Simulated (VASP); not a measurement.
# ZrIr2 (Fd-3m) in VASP: a series of runs

The runs below take ZrIr2 through single point, with r2SCAN.

Program: VASP 6.6.1. These are calculated values, not measurements. Logs are shortened: lines on timing, memory, paths and dates and some standing lists are left out, and cuts for length are marked.

**1. The cell of the first run**

The structure is cubic, space group Fd-3m (No. 227). The conventional cell has a = 7.385 Å, b = 7.385 Å, c = 7.385 Å, α = 90.00°, β = 90.00°, γ = 90.00°. Within 4.0 Å of Zr (site symmetry -43m) lie 12 Ir at 3.06 Å and 4 Zr at 3.20 Å. Within 3.4 Å of Ir (site symmetry -3m) lie 6 Ir at 2.61 Å and 6 Zr at 3.06 Å.

**2. Single point, r2SCAN**

Input file POSCAR:

```
ZrIr2
1.0
    0.0000000000      3.6923035568      3.6923035568
    3.6923035568      0.0000000000      3.6923035568
    3.6923035568      3.6923035568      0.0000000000
Zr Ir
2 4
Direct
    0.5000000000      0.5000000000      0.5000000000
    0.7500000000      0.7500000000      0.7500000000
    0.1250000000      0.1250000000      0.1250000000
    0.6250000000      0.1250000000      0.1250000000
    0.1250000000      0.1250000000      0.6250000000
    0.1250000000      0.6250000000      0.1250000000
```

Input file INCAR.step1:

```
PREC = Accurate
ENCUT = 620
ISMEAR = 0
SIGMA = 0.1
LREAL = F
LASPH = T
NELM = 120
NBANDS = 55
GGA = PE
ALGO = Normal
EDIFF = 1E-5
LWAVE = T
LCHARG = F
GGA_COMPAT = F
```

Input file INCAR.step2:

```
PREC = Accurate
ENCUT = 620
EDIFF = 1E-6
ISMEAR = 0
SIGMA = 0.1
LREAL = F
LASPH = T
NELM = 120
ALGO = Normal
ISIF = 2
LWAVE = F
LCHARG = F
METAGGA = R2SCAN
LMIXTAU = T
NBANDS = 55
ISTART = 1
GGA_COMPAT = F
```

Input file KPOINTS:

```
regular mesh
0
Gamma
  8 8 8
```

Potentials or basis: VASP PAW PBE potentials, release 64 (Zr_sv, Ir_sv_GW).

Started as:

```console
$ cat potpaw_PBE.64/Zr_sv/POTCAR potpaw_PBE.64/Ir_sv_GW/POTCAR > POTCAR
$ cp INCAR.step1 INCAR
$ mpirun -np 1 vasp_std > vasp.out
$ cp INCAR.step2 INCAR
$ mpirun -np 1 vasp_std > vasp.out
```

OUTCAR:

```text
PREC = Accurate
   ENCUT = 620
   EDIFF = 1E-6
   ISMEAR = 0
   LREAL = F
   LASPH = T
   NELM = 120
   ISIF = 2
   METAGGA = R2SCAN
   ISTART = 1

 ion  position               nearest neighbor table
   1  0.500  0.500  0.500-   3 3.06   5 3.06   6 3.06   3 3.06   4 3.06   5 3.06   3 3.06   4 3.06
                             6 3.06   4 3.06   5 3.06   6 3.06   2 3.20   2 3.20   2 3.20   2 3.20
   2  0.750  0.750  0.750-   4 3.06   5 3.06   6 3.06   3 3.06   4 3.06   6 3.06   3 3.06   4 3.06
                             5 3.06   3 3.06   5 3.06   6 3.06   1 3.20   1 3.20   1 3.20   1 3.20
   3  0.125  0.125  0.125-   4 2.61   5 2.61   6 2.61   5 2.61   6 2.61   4 2.61   1 3.06   2 3.06
                             1 3.06   2 3.06   1 3.06   2 3.06
   4  0.625  0.125  0.125-   3 2.61   5 2.61   6 2.61   3 2.61   5 2.61   6 2.61   2 3.06   1 3.06
                             1 3.06   2 3.06   2 3.06   1 3.06
   5  0.125  0.125  0.625-   3 2.61   3 2.61   4 2.61   6 2.61   6 2.61   4 2.61   1 3.06   2 3.06
                             1 3.06   2 3.06   1 3.06   2 3.06
   6  0.125  0.625  0.125-   3 2.61   5 2.61   3 2.61   4 2.61   5 2.61   4 2.61   2 3.06   1 3.06
                             2 3.06   2 3.06   1 3.06   1 3.06

  LATTYP: Found a face centered cubic cell.
 ALAT       =     7.3846071136

  Lattice vectors:

 A1 = (   0.0000000000,   3.6923035568,   3.6923035568)
 A2 = (   3.6923035568,   0.0000000000,   3.6923035568)
 A3 = (   3.6923035568,   3.6923035568,   0.0000000000)

Analysis of symmetry for initial positions (statically):
=====================================================================
 Subroutine PRICEL returns:
 Original cell was already a primitive cell.

 Routine SETGRP: Setting up the symmetry group for a
 face centered cubic supercell.

 Subroutine GETGRP returns: Found 48 space group operations
 (whereof 24 operations were pure point group operations)
 out of a pool of 48 trial point group operations.

The static configuration has the point symmetry T_d .
 The point group associated with its full space group is O_h .

Analysis of symmetry for dynamics (positions and initial velocities):
=====================================================================
 Subroutine PRICEL returns:
 Original cell was already a primitive cell.

 Routine SETGRP: Setting up the symmetry group for a
 face centered cubic supercell.

 Subroutine GETGRP returns: Found 48 space group operations
 (whereof 24 operations were pure point group operations)
 out of a pool of 48 trial point group operations.

The dynamic configuration has the point symmetry T_d .
 The point group associated with its full space group is O_h .

 Subroutine INISYM returns: Found 48 space group operations
 (whereof 24 operations are pure point group operations),
 and found     1 'primitive' translations

----------------------------------------------------------------------------------------

                                     Primitive cell

  volume of cell :     100.6751

  direct lattice vectors                    reciprocal lattice vectors
     0.000000000  3.692303557  3.692303557    -0.135416818  0.135416818  0.135416818
     3.692303557  0.000000000  3.692303557     0.135416818 -0.135416818  0.135416818
     3.692303557  3.692303557  0.000000000     0.135416818  0.135416818 -0.135416818

  length of vectors
     5.221705766  5.221705766  5.221705766     0.234548810  0.234548810  0.234548810

  position of ions in fractional coordinates (direct lattice)
     0.500000000  0.500000000  0.500000000
     0.750000000  0.750000000  0.750000000
     0.125000000  0.125000000  0.125000000
     0.625000000  0.125000000  0.125000000
     0.125000000  0.125000000  0.625000000
     0.125000000  0.625000000  0.125000000

  ion indices of the primitive-cell ions
   primitive index   ion index
                 1           1
                 2           2
                 3           3
                 4           4
                 5           5
                 6           6

----------------------------------------------------------------------------------------

 KPOINTS: regular mesh

Automatic generation of k-mesh.
 Grid dimensions read from file:
 generate k-points for:    8    8    8

 Generating k-lattice:

  Cartesian coordinates                     Fractional coordinates (reciprocal lattice)
    -0.016927102  0.016927102  0.016927102     0.125000000  0.000000000  0.000000000
     0.016927102 -0.016927102  0.016927102     0.000000000  0.125000000  0.000000000
     0.016927102  0.016927102 -0.016927102     0.000000000  0.000000000  0.125000000

  Length of vectors
     0.029318601  0.029318601  0.029318601

  Shift w.r.t. Gamma in fractional coordinates (k-lattice)
     0.000000000  0.000000000  0.000000000

 Subroutine IBZKPT returns following result:
 ===========================================

 Found     29 irreducible k-points:

 Following reciprocal coordinates:
            Coordinates               Weight
  0.000000  0.000000  0.000000      1.000000
  0.125000  0.000000  0.000000      8.000000
  0.250000  0.000000  0.000000      8.000000
  0.375000  0.000000  0.000000      8.000000
  0.500000  0.000000  0.000000      4.000000
  0.125000  0.125000  0.000000      6.000000
[... 16 lines left out ...]
  0.500000  0.250000  0.125000     48.000000
 -0.375000  0.250000  0.125000     24.000000
 [... further k-points ...]
   k-points           NKPTS =     29   k-points in BZ     NKDIM =     29   number of bands    NBANDS=     55
   number of dos      NEDOS =    301   number of ions     NIONS =      6
   total plane-waves  NPLWV =  74088
   dimension x,y,z NGX =    42 NGY =   42 NGZ =   42
   dimension x,y,z NGXF=    84 NGYF=   84 NGZF=   84
   ions per type =               2   4
   NGX,Y,Z   is equivalent  to a cutoff of  13.37, 13.37, 13.37 a.u.
   NGXF,Y,Z  is equivalent  to a cutoff of  26.74, 26.74, 26.74 a.u.
 SYSTEM =  unknown system
   PREC   = accura    normal or accurate (medium, high low for compatibility)
   ISTART =      1    job   : 0-new  1-cont  2-samecut
   ICHARG =      0    charge: 1-file 2-atom 10-const
   ISPIN  =      1    spin polarized calculation?
   LNONCOLLINEAR =      F non collinear calculations
   LSORBIT =      F    spin-orbit coupling
   LASPH  =      T    aspherical Exc in radial PAW
   ENCUT  =  620.0 eV  45.57 Ry    6.75 a.u.  10.60 10.60 10.60*2*pi/ulx,y,z
   NELM   =    120;   NELMIN=  2; NELMDL=  0     # of ELM steps
   EDIFF  = 0.1E-05   stopping-criterion for ELM
   LREAL  =      F    real-space projection
   EDIFFG = 0.1E-04   stopping-criterion for IOM
   NSW    =      0    number of steps for IOM
   IBRION =     -1    ionic relax: 0-MD 1-quasi-New 2-CG
   NFREE  =      0    steps in history (QN), initial steepest desc. (CG)
   ISIF   =      2    stress and relaxation
   ISYM   =      2    0-nonsym 1-usesym 2-fastsym
   POTIM  = 0.5000    time-step for ionic-motion
   TEBEG  =    0.0;   TEEND  =   0.0 temperature during run
   PSTRESS=    0.0 pullay stress
   NELECT =      92.0000    total number of electrons
   NUPDOWN=      -1.0000    fix difference up-down
   EMIN   =  10.00;   EMAX   =-10.00  energy-range for DOS
   EFERMI =   0.00;   METHOD = LEGACY
   ISMEAR =     0;   SIGMA  =   0.10  broadening in eV -4-tet -1-fermi 0-gaus
   EFERMI_NEDOS =   21; number of points for ismear=-14 and -15
   IALGO  =     38    algorithm
   IMIX   =      4    mixing-type and parameters
     AMIX     =   0.40;   BMIX     =  1.00
     AMIX_MAG =   1.60;   BMIX_MAG =  1.00
  volume/ion in A,a.u.               =      16.78       113.23
  Fermi-wavevector in a.u.,A,eV,Ry     =   1.588657  3.002126 34.338791  2.523830
  Thomas-Fermi vector in A             =   2.687627
   LORBIT       =      0    0 simple, 1 ext, 2 COOP (PROOUT), +10 PAW based schemes
   METAGGA = R2SCAN    functional components
   LHFCALC =     F    Hartree Fock is set to
   AEXX    =    0.0000 exact exchange contribution
   IVDW    =     0    specifies the selected vdW correction
   LEPSILON=     F    determine dielectric tensor
   LRPA    =     F    only Hartree local field effects (RPA)
 non-spin polarized calculation
 Gauss-broadening in eV      SIGMA  =   0.10
  energy-cutoff  :      620.00
  volume of cell :      100.68
 maximum number of plane-waves:      3582
   NGX = 21   NGY = 21   NGZ = 21

 number of electron      92.0000000 magnetization

 Free energy of the ion-electron system (eV)
  ---------------------------------------------------
  ext. energy  EPLUGINS =         0.00000000
  ---------------------------------------------------
  free energy    TOTEN  =      -261.63160918 eV

  energy without entropy =     -261.59829013  energy(sigma->0) =     -261.61494965

 E-fermi :  11.3610     XC(G=0): -14.2953

 val. band max:       11.3446860069   @ k =  -0.3750   0.3750   0.1250
 cond. band min:      11.3636297880   @ k =  -0.3750   0.1250   0.0000
 fundamental gap:      0.0189437811
 Fermi energy:        11.3610187295

 k-point     1 :       0.0000    0.0000    0.0000
  band No.  band energies     occupation
      1     -83.2303      2.00000
      2     -83.1459      2.00000
      3     -83.1459      2.00000
      4     -83.1459      2.00000
      5     -40.2529      2.00000
      6     -39.8403      2.00000
[... 47 lines left out ...]
     54      13.7275      0.00000
     55      15.3913      0.00000

 k-point     2 :       0.1250    0.0000    0.0000
  band No.  band energies     occupation
      1     -83.2278      2.00000
      2     -83.1484      2.00000
      3     -83.1462      2.00000
      4     -83.1462      2.00000
      5     -40.2282      2.00000
      6     -39.8451      2.00000
[... 47 lines left out ...]
     54      13.7273      0.00000
     55      15.2667      0.00000

 k-point     3 :       0.2500    0.0000    0.0000
  band No.  band energies     occupation
      1     -83.2214      2.00000
      2     -83.1549      2.00000
      3     -83.1461      2.00000
      4     -83.1461      2.00000
      5     -40.1636      2.00000
      6     -39.8520      2.00000
[... 1152 lines left out ...]
 k-point    23 :       0.5000    0.2500    0.1250
  band No.  band energies     occupation
      1     -83.2077      2.00000
      2     -83.1688      2.00000
      3     -83.1460      2.00000
      4     -83.1460      2.00000
      5     -40.0281      2.00000
      6     -39.8490      2.00000
[... 47 lines left out ...]
     54      14.3918      0.00000
     55      14.7672      0.00000

 k-point    24 :      -0.3750    0.2500    0.1250
  band No.  band energies     occupation
      1     -83.2032      2.00000
      2     -83.1734      2.00000
      3     -83.1460      2.00000
      4     -83.1460      2.00000
      5     -39.9903      2.00000
      6     -39.8413      2.00000
[... 47 lines left out ...]
     54      14.0568      0.00000
     55      14.7619      0.00000

 [... further k-points ...]

------------------------ aborting loop because EDIFF is reached ----------------------------------------

  FORCE on cell =-STRESS in cart. coord.  units (eV):
  Direction    XX          YY          ZZ          XY          YZ          ZX
  --------------------------------------------------------------------------------------
  -------------------------------------------------------------------------------------
  Total       -0.2757295     -0.2757295     -0.2757295      0.0000000      0.0000000      0.0000000
  in kB       -4.3880499     -4.3880499     -4.3880499      0.0000000      0.0000000      0.0000000
  external PRESSURE =      -4.3880499 kB  Pullay stress =       0.0000000 kB

 VOLUME and BASIS-vectors are now :
 -----------------------------------------------------------------------------
  energy-cutoff  :      620.00
  volume of cell :      100.68
      direct lattice vectors                 reciprocal lattice vectors
     0.000000000  3.692303557  3.692303557    -0.135416818  0.135416818  0.135416818
     3.692303557  0.000000000  3.692303557     0.135416818 -0.135416818  0.135416818
     3.692303557  3.692303557  0.000000000     0.135416818  0.135416818 -0.135416818

 POSITION                                       TOTAL-FORCE (eV/Angst)
 -----------------------------------------------------------------------------------
      3.69230      3.69230      3.69230         0.000000      0.000000      0.000000
      5.53846      5.53846      5.53846        -0.000000     -0.000000     -0.000000
      0.92308      0.92308      0.92308         0.000000     -0.000000      0.000000
      0.92308      2.76923      2.76923         0.000000     -0.000000      0.000000
      2.76923      2.76923      0.92308         0.000000     -0.000000      0.000000
      2.76923      0.92308      2.76923         0.000000     -0.000000      0.000000
 -----------------------------------------------------------------------------------
    total drift:                                0.000000     -0.000000      0.000000

  FREE ENERGIE OF THE ION-ELECTRON SYSTEM (eV)
  ---------------------------------------------------
  free  energy   TOTEN  =      -261.6316091752 eV

  energy  without entropy=     -261.5982901339  energy(sigma->0) =     -261.61494965
```

Wall time 23 min (1 thread of Intel Xeon Platinum 8488C (Sapphire Rapids), shared host); peak memory 0.39 GiB.

Results:

| Item | Value |
| --- | --- |
| Free energy | -261.6316 eV |
| Pressure | -0.4 GPa |
| Band gap on the k mesh | zero (bands 46 and 47 overlap by 1.27 eV) |

Caveat: the PAW data sets were made with another functional, which shifts forces and pressure a little; spin-orbit coupling is left out, which moves the levels of the heavy elements.

(Part 1 of 2 ends here.)

The gap in the log of VASP goes by the Fermi energy; the results here count the filled bands.